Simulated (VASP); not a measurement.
# Rh in VASP: relaxation of the atoms with PBEsol

Aim: the relaxation of the atoms of Rh with PBEsol.

Program: VASP 6.6.1. These are calculated values, not measurements. Logs are shortened: lines on timing, memory, paths and dates and some standing lists are left out, and cuts for length are marked.

### 1 The cell of the first run

The cell holds a slab with vacuum, 9 atoms: a = 2.684 Å, b = 2.684 Å, c = 30.532 Å, α = 90.00°, β = 90.00°, γ = 60.00°.

### 2 Relaxation of the atoms, PBEsol

File INCAR:

```
SYSTEM = Rh
  PREC = Accurate
  ENCUT = 520
  EDIFF = 1E-7
  ISMEAR = -1
  SIGMA = 0.05
  LREAL = .FALSE.
  LASPH = .TRUE.
  NELM = 80
  ALGO = Normal
  ISIF = 2
  LWAVE = .FALSE.
  LCHARG = .FALSE.
  GGA = PS
  IBRION = 2
  NSW = 65
  EDIFFG = -0.03
  KPAR = 4
```

File KPOINTS:

```
regular mesh
0
G
  12 12 1
  0 0 0
```

File POSCAR:

```
Rh
1.0
    2.6839652093      0.0000000000      0.0000000000
    1.3419826047      2.3243820542      0.0000000000
    0.0000000000      0.0000000000     30.5315873341
Rh
9
Selective dynamics
Direct
    0.0000000000      0.0000000000      0.7871057300  T T T
    0.3333333330      0.3333333330      0.7153292970  T T T
    0.6666666670      0.6666666670      0.6435528650  T T T
    0.0000000000      0.0000000000      0.5717764320  F F F
    0.3333333330      0.3333333330      0.5000000000  F F F
    0.6666666670      0.6666666670      0.4282235680  F F F
    0.0000000000      0.0000000000      0.3564471350  T T T
    0.3333333330      0.3333333330      0.2846707030  T T T
    0.6666666670      0.6666666670      0.2128942700  T T T
```

Potentials or basis: VASP PAW PBE potentials, release 64 (Rh_pv).

Command:

```sh
$ cat potpaw_PBE.64/Rh_pv/POTCAR > POTCAR
$ mpirun -np 4 vasp_std > vasp.out
```

OUTCAR:

```text
SYSTEM = Rh
   PREC = Accurate
   ENCUT = 520
   EDIFF = 1E-7
   ISMEAR = -1
   LREAL = .FALSE.
   LASPH = .TRUE.
   NELM = 80
   ISIF = 2
   GGA = PS
   IBRION = 2
   NSW = 65
   EDIFFG = -0.03

 ion  position               nearest neighbor table
   1  0.000  0.000  0.787-   2 2.68   2 2.68   2 2.68
   2  0.333  0.333  0.715-   3 2.68   3 2.68   3 2.68   1 2.68   1 2.68   1 2.68
   3  0.667  0.667  0.644-   2 2.68   2 2.68   2 2.68   4 2.68   4 2.68   4 2.68
   4  0.000  0.000  0.572-   5 2.68   5 2.68   5 2.68   3 2.68   3 2.68   3 2.68
   5  0.333  0.333  0.500-   6 2.68   4 2.68   6 2.68   4 2.68   4 2.68   6 2.68
   6  0.667  0.667  0.428-   5 2.68   5 2.68   5 2.68   7 2.68   7 2.68   7 2.68
   7  0.000  0.000  0.356-   8 2.68   8 2.68   8 2.68   6 2.68   6 2.68   6 2.68
   8  0.333  0.333  0.285-   7 2.68   7 2.68   7 2.68   9 2.68   9 2.68   9 2.68
   9  0.667  0.667  0.213-   8 2.68   8 2.68   8 2.68

  LATTYP: Found a hexagonal cell.
 ALAT       =     2.6839652094
 C/A-ratio  =    11.3755525695

  Lattice vectors:

 A1 = (  -1.3419826047,  -2.3243820542,   0.0000000000)
 A2 = (   2.6839652093,   0.0000000000,   0.0000000000)
 A3 = (   0.0000000000,   0.0000000000,  30.5315873341)

Analysis of symmetry for initial positions (statically):
=====================================================================
 Subroutine PRICEL returns:
 Original cell was already a primitive cell.

 Routine SETGRP: Setting up the symmetry group for a
 hexagonal supercell.

 Subroutine GETGRP returns: Found 12 space group operations
 (whereof  6 operations were pure point group operations)
 out of a pool of 24 trial point group operations.

The static configuration has the point symmetry C_3v.
 The point group associated with its full space group is D_3d.

Analysis of symmetry for dynamics (positions and initial velocities):
=====================================================================
 Subroutine PRICEL returns:
 Original cell was already a primitive cell.

 Routine SETGRP: Setting up the symmetry group for a
 hexagonal supercell.

 Subroutine GETGRP returns: Found 12 space group operations
 (whereof  6 operations were pure point group operations)
 out of a pool of 24 trial point group operations.

The dynamic configuration has the point symmetry C_3v.
 The point group associated with its full space group is D_3d.

Analysis of constrained symmetry for selective dynamics:
=====================================================================
 Subroutine PRICEL returns:
 Original cell was already a primitive cell.

 Routine SETGRP: Setting up the symmetry group for a
 hexagonal supercell.

 Subroutine GETGRP returns: Found 12 space group operations
 (whereof  6 operations were pure point group operations)
 out of a pool of 24 trial point group operations.

The constrained configuration has the point symmetry C_3v.
 The point group associated with its full space group is D_3d.

 Subroutine INISYM returns: Found 12 space group operations
 (whereof  6 operations are pure point group operations),
 and found     1 'primitive' translations

----------------------------------------------------------------------------------------

                                     Primitive cell

  volume of cell :     190.4732

  direct lattice vectors                    reciprocal lattice vectors
     2.683965209  0.000000000  0.000000000     0.372583071 -0.215110936  0.000000000
     1.341982605  2.324382054  0.000000000     0.000000000  0.430221873  0.000000000
     0.000000000  0.000000000 30.531587334     0.000000000  0.000000000  0.032752965

  length of vectors
     2.683965209  2.683965209 30.531587334     0.430221873  0.430221873  0.032752965

  position of ions in fractional coordinates (direct lattice)
     0.000000000  0.000000000  0.787105730
     0.333333333  0.333333333  0.715329297
     0.666666667  0.666666667  0.643552865
     0.000000000  0.000000000  0.571776432
     0.333333333  0.333333333  0.500000000
     0.666666667  0.666666667  0.428223568
     0.000000000  0.000000000  0.356447135
     0.333333333  0.333333333  0.284670703
     0.666666667  0.666666667  0.212894270

  ion indices of the primitive-cell ions
   primitive index   ion index
                 1           1
                 2           2
                 3           3
                 4           4
                 5           5
                 6           6
                 7           7
                 8           8
                 9           9

----------------------------------------------------------------------------------------

 KPOINTS: regular mesh

Automatic generation of k-mesh.
 Grid dimensions read from file:
 generate k-points for:   12   12    1

 Generating k-lattice:

  Cartesian coordinates                     Fractional coordinates (reciprocal lattice)
     0.031048589 -0.017925911  0.000000000     0.083333333 -0.000000000  0.000000000
     0.000000000  0.035851823  0.000000000     0.000000000  0.083333333  0.000000000
     0.000000000  0.000000000  0.032752965     0.000000000  0.000000000  1.000000000

  Length of vectors
     0.035851823  0.035851823  0.032752965

  Shift w.r.t. Gamma in fractional coordinates (k-lattice)
     0.000000000  0.000000000  0.000000000

 Subroutine IBZKPT returns following result:
 ===========================================

 Found     19 irreducible k-points:

 Following reciprocal coordinates:
            Coordinates               Weight
  0.000000  0.000000  0.000000      1.000000
  0.083333  0.000000  0.000000      6.000000
  0.166667  0.000000  0.000000      6.000000
  0.250000  0.000000  0.000000      6.000000
  0.333333 -0.000000  0.000000      6.000000
  0.416667  0.000000  0.000000      6.000000
[... 11 lines left out ...]
 -0.416667  0.250000  0.000000     12.000000
 -0.333333  0.333333  0.000000      2.000000
   k-points           NKPTS =     19   k-points in BZ     NKDIM =     19   number of bands    NBANDS=     81
   number of dos      NEDOS =    301   number of ions     NIONS =      9
   total plane-waves  NPLWV =  96000
   dimension x,y,z NGX =    20 NGY =   20 NGZ =  240
   dimension x,y,z NGXF=    40 NGYF=   40 NGZF=  480
   ions per type =               9
   NGX,Y,Z   is equivalent  to a cutoff of  12.39, 12.39, 13.07 a.u.
   NGXF,Y,Z  is equivalent  to a cutoff of  24.78, 24.78, 26.14 a.u.
 SYSTEM =  Rh
   PREC   = accura    normal or accurate (medium, high low for compatibility)
   ISTART =      0    job   : 0-new  1-cont  2-samecut
   ICHARG =      2    charge: 1-file 2-atom 10-const
   ISPIN  =      1    spin polarized calculation?
   LNONCOLLINEAR =      F non collinear calculations
   LSORBIT =      F    spin-orbit coupling
   LASPH  =      T    aspherical Exc in radial PAW
   ENCUT  =  520.0 eV  38.22 Ry    6.18 a.u.   4.99  4.99 56.77*2*pi/ulx,y,z
   NELM   =     80;   NELMIN=  2; NELMDL= -5     # of ELM steps
   EDIFF  = 0.1E-06   stopping-criterion for ELM
   LREAL  =      F    real-space projection
   EDIFFG = -.3E-01   stopping-criterion for IOM
   NSW    =     65    number of steps for IOM
   IBRION =      2    ionic relax: 0-MD 1-quasi-New 2-CG
   NFREE  =      1    steps in history (QN), initial steepest desc. (CG)
   ISIF   =      2    stress and relaxation
   ISYM   =      2    0-nonsym 1-usesym 2-fastsym
   POTIM  = 0.5000    time-step for ionic-motion
   TEBEG  =    0.0;   TEEND  =   0.0 temperature during run
   PSTRESS=    0.0 pullay stress
   NELECT =     135.0000    total number of electrons
   NUPDOWN=      -1.0000    fix difference up-down
   EMIN   =  10.00;   EMAX   =-10.00  energy-range for DOS
   EFERMI =   0.00;   METHOD = LEGACY
   ISMEAR =    -1;   SIGMA  =   0.05  broadening in eV -4-tet -1-fermi 0-gaus
   EFERMI_NEDOS =   21; number of points for ismear=-14 and -15
   IALGO  =     38    algorithm
   IMIX   =      4    mixing-type and parameters
     AMIX     =   0.40;   BMIX     =  1.00
     AMIX_MAG =   1.60;   BMIX_MAG =  1.00
  volume/ion in A,a.u.               =      21.16       142.82
  Fermi-wavevector in a.u.,A,eV,Ry     =   1.459626  2.758293 28.987309  2.130507
  Thomas-Fermi vector in A             =   2.576171
   LORBIT       =      0    0 simple, 1 ext, 2 COOP (PROOUT), +10 PAW based schemes
   GGA     = PS    functional components
   LHFCALC =     F    Hartree Fock is set to
   AEXX    =    0.0000 exact exchange contribution
   IVDW    =     0    specifies the selected vdW correction
   LEPSILON=     F    determine dielectric tensor
   LRPA    =     F    only Hartree local field effects (RPA)
 conjugate gradient relaxation of ions
 non-spin polarized calculation
  energy-cutoff  :      520.00
  volume of cell :      190.47
 maximum number of plane-waves:      5223
   NGX =  9   NGY =  9   NGZ =113

--------------------------------------- Ionic step        1  -------------------------------------------

 number of electron     135.0000003 magnetization

 Free energy of the ion-electron system (eV)
  ---------------------------------------------------
  ext. energy  EPLUGINS =         0.00000000
  ---------------------------------------------------
  free energy    TOTEN  =       -71.36916639 eV

  energy without entropy =      -71.27726331  energy(sigma->0) =      -71.32321485

------------------------ aborting loop because EDIFF is reached ----------------------------------------

  FORCE on cell =-STRESS in cart. coord.  units (eV):
  Direction    XX          YY          ZZ          XY          YZ          ZX
  --------------------------------------------------------------------------------------
  -------------------------------------------------------------------------------------
  Total       -5.8211058     -5.8211058     -4.3875340     -0.0000000      0.0000000     -0.0000000
  in kB      -48.9646091    -48.9646091    -36.9060276     -0.0000000      0.0000000     -0.0000000
  external PRESSURE =     -44.9450819 kB  Pullay stress =       0.0000000 kB
[... 243 lines left out ...]
  energy  without entropy=      -71.3111182187  energy(sigma->0) =      -71.35651597

--------------------------------------- Ionic step        7  -------------------------------------------

 number of electron     135.0000007 magnetization

 Free energy of the ion-electron system (eV)
  ---------------------------------------------------
  ext. energy  EPLUGINS =         0.00000000
  ---------------------------------------------------
  free energy    TOTEN  =       -71.40686504 eV

  energy without entropy =      -71.31673941  energy(sigma->0) =      -71.36180222

 E-fermi :   5.8009     XC(G=0):  -9.7688

 val. band max:        5.7845219180   @ k =   0.3333  -0.0000   0.0000
 cond. band min:       5.8283995244   @ k =   0.4167   0.0000   0.0000
 fundamental gap:      0.0438776064
 Fermi energy:         5.8009003263

 k-point     1 :       0.0000    0.0000    0.0000
  band No.  band energies     occupation
      1     -41.3145      2.00000
      2     -41.2903      2.00000
      3     -41.1536      2.00000
      4     -41.0112      2.00000
      5     -40.8635      2.00000
      6     -40.7185      2.00000
[... 1547 lines left out ...]
     78      12.7289      0.00000
     79      13.0500      0.00000
 [bands above 79 left out]

------------------------ aborting loop because EDIFF is reached ----------------------------------------

  FORCE on cell =-STRESS in cart. coord.  units (eV):
  Direction    XX          YY          ZZ          XY          YZ          ZX
  --------------------------------------------------------------------------------------
  -------------------------------------------------------------------------------------
  Total       -4.6960000     -4.6960000     -0.7741146     -0.0000000      0.0000000     -0.0000000
  in kB      -39.5007088    -39.5007088     -6.5115156     -0.0000000      0.0000000     -0.0000000
  external PRESSURE =     -28.5043111 kB  Pullay stress =       0.0000000 kB
[... 24 lines left out ...]
  FREE ENERGIE OF THE ION-ELECTRON SYSTEM (eV)
  ---------------------------------------------------
  free  energy   TOTEN  =       -71.4068650366 eV

  energy  without entropy=      -71.3167394068  energy(sigma->0) =      -71.36180222

 reached required accuracy - stopping structural energy minimisation
```

It took 12 min on 4 MPI ranks of Intel Xeon Platinum 8259CL at 2.50GHz (Skylake/Cascade Lake), shared host; peak memory 0.44 GiB.

Results:

| Quantity | Value |
| --- | --- |
| Free energy | -71.4069 eV |
| Energy gained by relaxing | 4.2 meV/atom |
| Ionic steps | 7 |
| Band gap on the k mesh | zero (an odd number of electrons rules out a gap without spin polarisation) |

Step by step:
```tsv
step	energy change (eV)	largest force on free atoms (eV/Å)	pressure (GPa)
1	0.0000	0.4894	-4.49
2	-0.0213	0.2334	-4.07
3	-0.0249	0.1993	-3.79
4	-0.0287	0.1042	-3.65
5	-0.0297	0.1495	-3.53
6	-0.0327	0.1201	-3.36
7	-0.0377	0.0268	-2.85
```

Final structure:
```yaml
crystal:
  lattice:
    - [2.68397, 0.00000, 0.00000]
    - [1.34198, 2.32438, 0.00000]
    - [0.00000, 0.00000, 30.53159]
  atoms:
    - { symbol: Rh, position: [0.00000, 0.00000, 0.78423] }
    - { symbol: Rh, position: [0.33333, 0.33333, 0.71435] }
    - { symbol: Rh, position: [0.66667, 0.66667, 0.64343] }
    - { symbol: Rh, position: [0.00000, 0.00000, 0.57178] }
    - { symbol: Rh, position: [0.33333, 0.33333, 0.50000] }
    - { symbol: Rh, position: [0.66667, 0.66667, 0.42822] }
    - { symbol: Rh, position: [0.00000, 0.00000, 0.35657] }
    - { symbol: Rh, position: [0.33333, 0.33333, 0.28565] }
    - { symbol: Rh, position: [0.66667, 0.66667, 0.21577] }
```

Caveat: there is no dipole correction, which matters where the two faces differ; the PAW data sets were made with another functional, which shifts forces and pressure a little.

The gap in the log of VASP goes by the Fermi energy; the results here count the filled bands.